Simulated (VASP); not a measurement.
# Moments of SrMn2As2 at several levels of theory

Aim: the magnetic moments of SrMn2As2 at several levels of theory. The starting structure is a computed structure from the Materials Project. The reference starts from antiferromagnetic moments, in one pattern that fits into this cell.

Program: VASP 6.6.1. Level of theory: Kohn-Sham DFT with plane waves and PAW; PBEsol, LDA, PBE, r2SCAN, PBEsol + spin-orbit coupling and HSE06. Results are calculated unless marked as measured.

## (1) Set-up

Symmetry: P-3m1, No. 164, trigonal system. The conventional cell has a = 4.076 Å, b = 4.076 Å, c = 7.351 Å, α = 90.00°, β = 90.00°, γ = 120.00°. Nearest to Sr lie 6 As at 3.14 Å. Nearest to As lie 4 Mn at 2.43 to 2.48 Å and 3 Sr at 3.14 Å. Nearest to Mn lie 4 As at 2.43 to 2.48 Å. Farther neighbours are not listed.

## (2) Run with PBEsol

PBEsol restores the gradient expansion of exchange and is tuned for the cells of solids.

INCAR reads:

```
SYSTEM = SrMn2As2
PREC = Accurate
ENCUT = 400
EDIFF = 1E-06
NELM = 150
ISMEAR = 1
SIGMA = 0.1
LREAL = .FALSE.
ALGO = Normal
GGA = PS
NBANDS = 31
ISPIN = 2
MAGMOM = 0 0 0 4 -4
LMAXMIX = 4
LORBIT = 11
LWAVE = .FALSE.
LCHARG = .FALSE.
KPAR = 4
```

POSCAR reads:

```
SrMn2As2
1.0
    4.0763099881      0.0000000000      0.0000000000
   -2.0381549941      3.5301880034      0.0000000000
    0.0000000000      0.0000000000      7.3514670000
Sr As Mn
1 2 2
Direct
    0.0000000000      0.0000000000      0.0000000000
    0.3333333333      0.6666666667      0.2820430000
    0.6666666667      0.3333333333      0.7179570000
    0.3333333333      0.6666666667      0.6123170000
    0.6666666667      0.3333333333      0.3876830000
```

KPOINTS reads:

```
Automatic mesh
0
Gamma
8 8 4
0 0 0
```

Potentials, in the order of the species: Sr_sv, As and Mn_pv (PBE family, release 64).

On the command line:

```
mpirun -np 4 vasp_std
```

Log:

```text
[banner, memory and clock lines left out]
running    4 mpi-ranks, on    1 nodes
 distrk:  each k-point on    1 cores,    4 groups
 distr:  one band on    1 cores,    1 groups

 POSCAR found type information on POSCAR SrAsMn
 POSCAR found :  3 types and       5 ions
|                                                                             |
|               ----> ADVICE to this user running VASP <----                  |
|                                                                             |
|     You enforced a specific xc type in the INCAR file but a different       |
|     [... a line on the potential file left out ...]
|     I HOPE YOU KNOW WHAT YOU ARE DOING!                                     |
|                                                                             |

 LDA part: xc-table for (Slater+PW92), standard interpolation
 POSCAR, INCAR and KPOINTS ok, starting setup
 FFT: planning ... GRIDC
 FFT: planning ... GRID_SOFT
 FFT: planning ... GRID
 WAVECAR not read
 entering main loop
       N       E                     dE             d eps       ncg     rms          rms(c)
DAV:   1     0.388404346586E+03    0.38840E+03   -0.21507E+04  4788   0.127E+03
DAV:   2    -0.998305710056E+01   -0.39839E+03   -0.38108E+03  4548   0.374E+02
DAV:   3    -0.366279886788E+02   -0.26645E+02   -0.25854E+02  5378   0.100E+02
DAV:   4    -0.376583838886E+02   -0.10304E+01   -0.10247E+01  6927   0.168E+01
DAV:   5    -0.376821705053E+02   -0.23787E-01   -0.23773E-01  5545   0.216E+00    0.294E+01
DAV:   6    -0.403497226984E+02   -0.26676E+01   -0.71275E+01  5828   0.651E+01    0.312E+01
DAV:   7    -0.339437924737E+02    0.64059E+01   -0.44399E+01  5373   0.588E+01    0.135E+01
DAV:   8    -0.341057623531E+02   -0.16197E+00   -0.37880E+00  5172   0.104E+01    0.806E+00
DAV:   9    -0.339202805668E+02    0.18548E+00   -0.11792E+00  5826   0.878E+00    0.244E+00
DAV:  10    -0.339376463561E+02   -0.17366E-01   -0.19743E-01  6209   0.233E+00    0.909E-01
DAV:  11    -0.339433559119E+02   -0.57096E-02   -0.19114E-02  5320   0.105E+00    0.359E-01
DAV:  12    -0.339447556539E+02   -0.13997E-02   -0.47284E-03  5771   0.418E-01    0.190E-01
DAV:  13    -0.339447293326E+02    0.26321E-04   -0.77541E-04  5817   0.257E-01    0.735E-02
DAV:  14    -0.339447437592E+02   -0.14427E-04   -0.45330E-04  5822   0.132E-01    0.394E-02
DAV:  15    -0.339447474759E+02   -0.37167E-05   -0.32678E-05  4862   0.352E-02    0.210E-02
DAV:  16    -0.339447465282E+02    0.94770E-06   -0.75689E-06  5498   0.243E-02
   1 F= -.33944747E+02 E0= -.33943749E+02  d E =-.299251E-02  mag=    -0.0000
```

Elapsed: 47 s, on 4 MPI ranks of AMD EPYC 7R43, shared host; peak memory 1.1 GiB; 3.1 min of CPU time.

The logs omit lines about the potential files and the build; timing stands in the text.

OUTCAR, selected parts (step 2):

```text
ion  position               nearest neighbor table
   1  0.000  0.000  0.000-   2 3.14   3 3.14   3 3.14   2 3.14   3 3.14   2 3.14   4 3.70   5 3.70
                             5 3.70   4 3.70   4 3.70   5 3.70
   2  0.333  0.667  0.282-   4 2.43   5 2.48   5 2.48   5 2.48   1 3.14   1 3.14   1 3.14
   3  0.667  0.333  0.718-   5 2.43   4 2.48   4 2.48   4 2.48   1 3.14   1 3.14   1 3.14
   4  0.333  0.667  0.612-   2 2.43   3 2.48   3 2.48   3 2.48   5 2.88   5 2.88   5 2.88   1 3.70
                             1 3.70   1 3.70
   5  0.667  0.333  0.388-   3 2.43   2 2.48   2 2.48   2 2.48   4 2.88   4 2.88   4 2.88   1 3.70
                             1 3.70   1 3.70

  LATTYP: Found a hexagonal cell.
 ALAT       =     4.0763099881
 C/A-ratio  =     1.8034612239

 Subroutine GETGRP returns: Found 12 space group operations
 (whereof 12 operations were pure point group operations)

The static configuration has the point symmetry D_3d.

 Found     35 irreducible k-points:

   k-points           NKPTS =     35   k-points in BZ     NKDIM =     35   number of bands    NBANDS=     31

   dimension x,y,z NGX =    28 NGY =   28 NGZ =   48
   dimension x,y,z NGXF=    56 NGYF=   56 NGZF=   96

   ENCUT  =  400.0 eV  29.40 Ry    5.42 a.u.   6.65  6.65 11.99*2*pi/ulx,y,z

   NELECT =      46.0000    total number of electrons

 k-points in reciprocal lattice and weights: Automatic mesh
   0.00000000  0.00000000  0.00000000       0.004
   0.12500000  0.00000000  0.00000000       0.023
   0.25000000  0.00000000  0.00000000       0.023
   0.37500000  0.00000000  0.00000000       0.023
   0.50000000  0.00000000  0.00000000       0.012
   0.12500000  0.12500000  0.00000000       0.023
   0.25000000  0.12500000  0.00000000       0.047
   0.37500000  0.12500000  0.00000000       0.047
   0.25000000  0.25000000  0.00000000       0.023
[...]
0.25000000  0.25000000  0.50000000       0.023
   0.37500000  0.25000000  0.50000000       0.023

 average (electrostatic) potential at core
       1 -35.9981       2 -48.9848       3 -48.9848       4 -69.5797       5 -69.5797

 E-fermi :   5.0841

 spin component 1
 k-point     1 :       0.0000    0.0000    0.0000
  band No.  band energies     occupation
    ...
     17       2.0113      1.00000
     18       2.0113      1.00000
     19       3.2143      1.00000
     20       3.2143      1.00000
     21       4.4270      1.00000
     22       5.3395     -0.00091
     23       5.3395     -0.00091
     24       6.1895     -0.00000
     25       6.1895     -0.00000
     26       6.2452     -0.00000
    ...

 k-point     2 :       0.1250    0.0000    0.0000
  band No.  band energies     occupation
    ...
     18       2.0243      1.00000
     19       3.0209      1.00000
     20       3.1993      1.00000
     21       4.3722      1.00000
     22       4.8274      1.00085
     23       5.1270      0.17142
     24       5.5917     -0.00000
     25       6.1718     -0.00000
     26       6.5788     -0.00000
     27       6.9425     -0.00000
    ...

 k-point     3 :       0.2500    0.0000    0.0000
  band No.  band energies     occupation
    ...
     19       2.7469      1.00000
     20       3.1656      1.00000
     21       3.8295      1.00000
     22       4.2653      1.00000
     23       4.6176      1.00000
     24       5.1441      0.07983
     25       6.1458     -0.00000
     26       6.2598     -0.00000
     27       6.8402     -0.00000
     28       7.1632      0.00000
    ...

 k-point     4 :       0.3750    0.0000    0.0000
  band No.  band energies     occupation
    ...
     20       3.1354      1.00000
     21       3.2318      1.00000
     22       3.8959      1.00000
     23       4.1113      1.00000
     24       4.9433      1.03147
     25       5.9702     -0.00000
     26       6.0668     -0.00000
     27       6.1793     -0.00000
     28       6.9094     -0.00000
     29       7.9315      0.00000
    ...

 k-point     5 :       0.5000    0.0000    0.0000
  band No.  band energies     occupation
    ...
     20       2.9534      1.00000
     21       3.1246      1.00000
     22       3.6674      1.00000
     23       3.8864      1.00000
     24       4.9223      1.02223
     25       5.8196     -0.00000
     26       5.9719     -0.00000
     27       6.0101     -0.00000
     28       6.8416     -0.00000
     29       7.9331      0.00000
    ...

 k-point     6 :       0.1250    0.1250    0.0000
  band No.  band energies     occupation
    ...
     19       2.8305      1.00000
     20       3.1189      1.00000
     21       4.1633      1.00000
     22       4.2074      1.00000
     23       4.7192      1.00000
     24       5.3040     -0.00399
     25       6.1158     -0.00000
     26       6.4318     -0.00000
     27       6.8814     -0.00000
     28       7.1543      0.00000
    ...

  Total        0.5977992      0.5977992     -2.1973496     -0.0000000      0.0000000      0.0000000
  in kB        9.0537152      9.0537152    -33.2790318     -0.0000000      0.0000000      0.0000000
  external PRESSURE =      -5.0572005 kB  Pullay stress =       0.0000000 kB

  energy-cutoff  :      400.00
  volume of cell :      105.79
      direct lattice vectors                 reciprocal lattice vectors
     4.076309988  0.000000000  0.000000000     0.245319910  0.141635516  0.000000000
    -2.038154994  3.530188003  0.000000000     0.000000000  0.283271032  0.000000000
     0.000000000  0.000000000  7.351467000     0.000000000  0.000000000  0.136027272

 POSITION                                       TOTAL-FORCE (eV/Angst)
 -----------------------------------------------------------------------------------
      0.00000      0.00000      0.00000         0.000000      0.000000      0.000000
     -0.00000      2.35346      2.07343         0.000000      0.000000      0.001372
      2.03815      1.17673      5.27804         0.000000     -0.000000     -0.001372
     -0.00000      2.35346      4.50143        -0.000000     -0.000000     -0.332911
      2.03815      1.17673      2.85004        -0.000000      0.000000      0.332911
 -----------------------------------------------------------------------------------
    total drift:                               -0.000000      0.000000      0.000000

  FREE ENERGIE OF THE ION-ELECTRON SYSTEM (eV)
  ---------------------------------------------------
  free  energy   TOTEN  =       -33.9447465282 eV

  energy  without entropy=      -33.9417540194  energy(sigma->0) =      -33.94374903

 total charge
# of ion       s       p       d       tot
------------------------------------------
    1        2.014   5.744   0.247   8.005
    2        1.203   1.640   0.041   2.884
    3        1.203   1.640   0.041   2.884
    4        0.296   6.264   5.032  11.592
    5        0.296   6.264   5.032  11.592
--------------------------------------------------
tot          5.012  21.552  10.393  36.958

 magnetization (x)
# of ion       s       p       d       tot
------------------------------------------
    1        0.000   0.000   0.000   0.000
    2        0.000   0.028  -0.010   0.019
    3       -0.000  -0.028   0.010  -0.019
    4        0.040   0.053   3.323   3.416
    5       -0.040  -0.053  -3.323  -3.416
--------------------------------------------------
tot          0.000   0.000   0.000   0.000

[... 1 further part left out ...]
```

The run shows no gap at this level; if that holds and bands cross the Fermi level widely, this k-mesh is coarse for it. The PAW data sets were made with PBE, which is usual practice but a small mismatch for other functionals.

PBEsol: the moments inside the Mn spheres have a mean size of 3.42 μB, and the cell carries 0.00 μB, with no gap.

## (3) Run with LDA

LDA, the lowest rung, knows the local density alone.

INCAR, as its differences from that of step 2:

```diff
@@ -9,3 +9,3 @@
 ALGO = Normal
-GGA = PS
+GGA = CA
 NBANDS = 31
```

POSCAR is that of step 2.

KPOINTS is that of step 2.

PAW data sets: Sr_sv, As and Mn_pv (LDA family, release 64).

On the command line:

```
mpirun -np 4 vasp_std
```

Log:

```text
[banner, memory and clock lines left out]
running    4 mpi-ranks, on    1 nodes
[...]
LDA part: xc-table for (Slater(with rela. corr.)+CA(PZ))
 , standard interpolation
 POSCAR, INCAR and KPOINTS ok, starting setup
[...]
entering main loop
       N       E                     dE             d eps       ncg     rms          rms(c)
DAV:   1     0.389210965030E+03    0.38921E+03   -0.21522E+04  4788   0.127E+03
DAV:   2    -0.104581522666E+02   -0.39967E+03   -0.38248E+03  4548   0.375E+02
DAV:   3    -0.371914675021E+02   -0.26733E+02   -0.25910E+02  5353   0.101E+02
DAV:   4    -0.382377112370E+02   -0.10462E+01   -0.10406E+01  6926   0.170E+01
[...]
DAV:  14    -0.347825151308E+02    0.34827E-04   -0.68345E-04  6173   0.182E-01    0.519E-02
DAV:  15    -0.347825161975E+02   -0.10667E-05   -0.64813E-05  5099   0.618E-02    0.183E-02
DAV:  16    -0.347825157154E+02    0.48205E-06   -0.79412E-06  5675   0.194E-02
   1 F= -.34782516E+02 E0= -.34782925E+02  d E =0.122796E-02  mag=     0.0000
```

The job ended after 47 s (4 MPI ranks; peak memory 0.9 GiB).

From OUTCAR (step 3):

```text
  Total       -2.3253450     -2.3253450     -5.2445311      0.0000000     -0.0000000      0.0000000
  in kB      -35.2175335    -35.2175335    -79.4288359      0.0000000     -0.0000000      0.0000000
  external PRESSURE =     -49.9546343 kB  Pullay stress =       0.0000000 kB

 POSITION                                       TOTAL-FORCE (eV/Angst)
 -----------------------------------------------------------------------------------
      0.00000      0.00000      0.00000        -0.000000      0.000000      0.000000
     -0.00000      2.35346      2.07343        -0.000000      0.000000      0.453907
      2.03815      1.17673      5.27804         0.000000     -0.000000     -0.453907
     -0.00000      2.35346      4.50143         0.000000     -0.000000     -0.515238
      2.03815      1.17673      2.85004        -0.000000      0.000000      0.515238
 -----------------------------------------------------------------------------------
    total drift:                               -0.000000      0.000000      0.000000

  FREE ENERGIE OF THE ION-ELECTRON SYSTEM (eV)
  ---------------------------------------------------
  free  energy   TOTEN  =       -34.7825157154 eV

  energy  without entropy=      -34.7837436739  energy(sigma->0) =      -34.78292503

 magnetization (x)
# of ion       s       p       d       tot
------------------------------------------
    1        0.000   0.000   0.000   0.000
    2       -0.001   0.023  -0.009   0.013
    3        0.001  -0.023   0.009  -0.013
    4        0.032   0.043   3.086   3.161
    5       -0.032  -0.043  -3.086  -3.161
--------------------------------------------------
tot          0.000   0.000   0.000   0.000

[... 2 parts as in an earlier step ...]

[... 1 further part left out ...]
[key lines of the parts left out:]
E-fermi :   4.9713
```

LDA: the moments inside the Mn spheres have a mean size of 3.16 μB, and the cell carries 0.00 μB, with no gap.

## (4) Run with PBE

PBE, the usual starting point, adds the gradient of the density.

INCAR, as its differences from that of step 3:

```diff
@@ -9,3 +9,3 @@
 ALGO = Normal
-GGA = CA
+GGA = PE
 NBANDS = 31
```

POSCAR is that of step 3.

KPOINTS is that of step 3.

PAW data sets: Sr_sv, As and Mn_pv (PBE family, release 64).

On the command line:

```
mpirun -np 4 vasp_std
```

Log:

```text
[banner, memory and clock lines left out]
running    4 mpi-ranks, on    1 nodes
[...]
LDA part: xc-table for (Slater+PW92), standard interpolation
 POSCAR, INCAR and KPOINTS ok, starting setup
[...]
entering main loop
       N       E                     dE             d eps       ncg     rms          rms(c)
DAV:   1     0.390533889318E+03    0.39053E+03   -0.21572E+04  4796   0.127E+03
DAV:   2    -0.748822030927E+01   -0.39802E+03   -0.38039E+03  4554   0.374E+02
DAV:   3    -0.340031119803E+02   -0.26515E+02   -0.25757E+02  5369   0.100E+02
DAV:   4    -0.350208931504E+02   -0.10178E+01   -0.10127E+01  6934   0.167E+01
[...]
DAV:  14    -0.317202090215E+02   -0.25683E-04   -0.29674E-04  5855   0.112E-01    0.310E-02
DAV:  15    -0.317202177527E+02   -0.87312E-05   -0.28820E-05  5070   0.298E-02    0.153E-02
DAV:  16    -0.317202182834E+02   -0.53063E-06   -0.71086E-06  4907   0.217E-02
   1 F= -.31720218E+02 E0= -.31719282E+02  d E =-.280903E-02  mag=    -0.0000
```

Run time: 50 s. Hardware: 4 MPI ranks; peak memory 1.1 GiB.

Parts of OUTCAR (step 4):

```text
  Total        3.0840826      3.0840826      0.2644286     -0.0000000      0.0000000      0.0000000
  in kB       46.7086728     46.7086728      4.0047914     -0.0000000      0.0000000      0.0000000
  external PRESSURE =      32.4740456 kB  Pullay stress =       0.0000000 kB

 POSITION                                       TOTAL-FORCE (eV/Angst)
 -----------------------------------------------------------------------------------
      0.00000      0.00000      0.00000        -0.000000      0.000000      0.000000
     -0.00000      2.35346      2.07343        -0.000000      0.000000     -0.233805
      2.03815      1.17673      5.27804        -0.000000      0.000000      0.233805
     -0.00000      2.35346      4.50143        -0.000000     -0.000000     -0.261600
      2.03815      1.17673      2.85004         0.000000      0.000000      0.261600
 -----------------------------------------------------------------------------------
    total drift:                               -0.000000      0.000000      0.000000

  FREE ENERGIE OF THE ION-ELECTRON SYSTEM (eV)
  ---------------------------------------------------
  free  energy   TOTEN  =       -31.7202182834 eV

  energy  without entropy=      -31.7174092570  energy(sigma->0) =      -31.71928194

 magnetization (x)
# of ion       s       p       d       tot
------------------------------------------
    1        0.000   0.000   0.000   0.000
    2        0.000   0.030  -0.010   0.020
    3       -0.000  -0.030   0.010  -0.020
    4        0.042   0.055   3.358   3.456
    5       -0.042  -0.055  -3.358  -3.456
--------------------------------------------------
tot          0.000   0.000  -0.000  -0.000

[... 2 parts as in an earlier step ...]

[... 1 further part left out ...]
[key lines of the parts left out:]
E-fermi :   5.2577
```

PBE: the moments inside the Mn spheres have a mean size of 3.46 μB, and the cell carries 0.00 μB, with no gap.

[end of part 1 of 2]

[Lines on the potential files, build, host, timing and source positions are cut from VASP's logs without a mark.]

[Logs are printed without paths, hosts, clocks, repeated set-up lines and the standing remarks that a program may print on its own settings, such as how far it seeks lower states.]

[Hosts, paths, dates, database ids (printed as entryN), source tags and the programs' standing remarks are cut or masked in the printed files.]
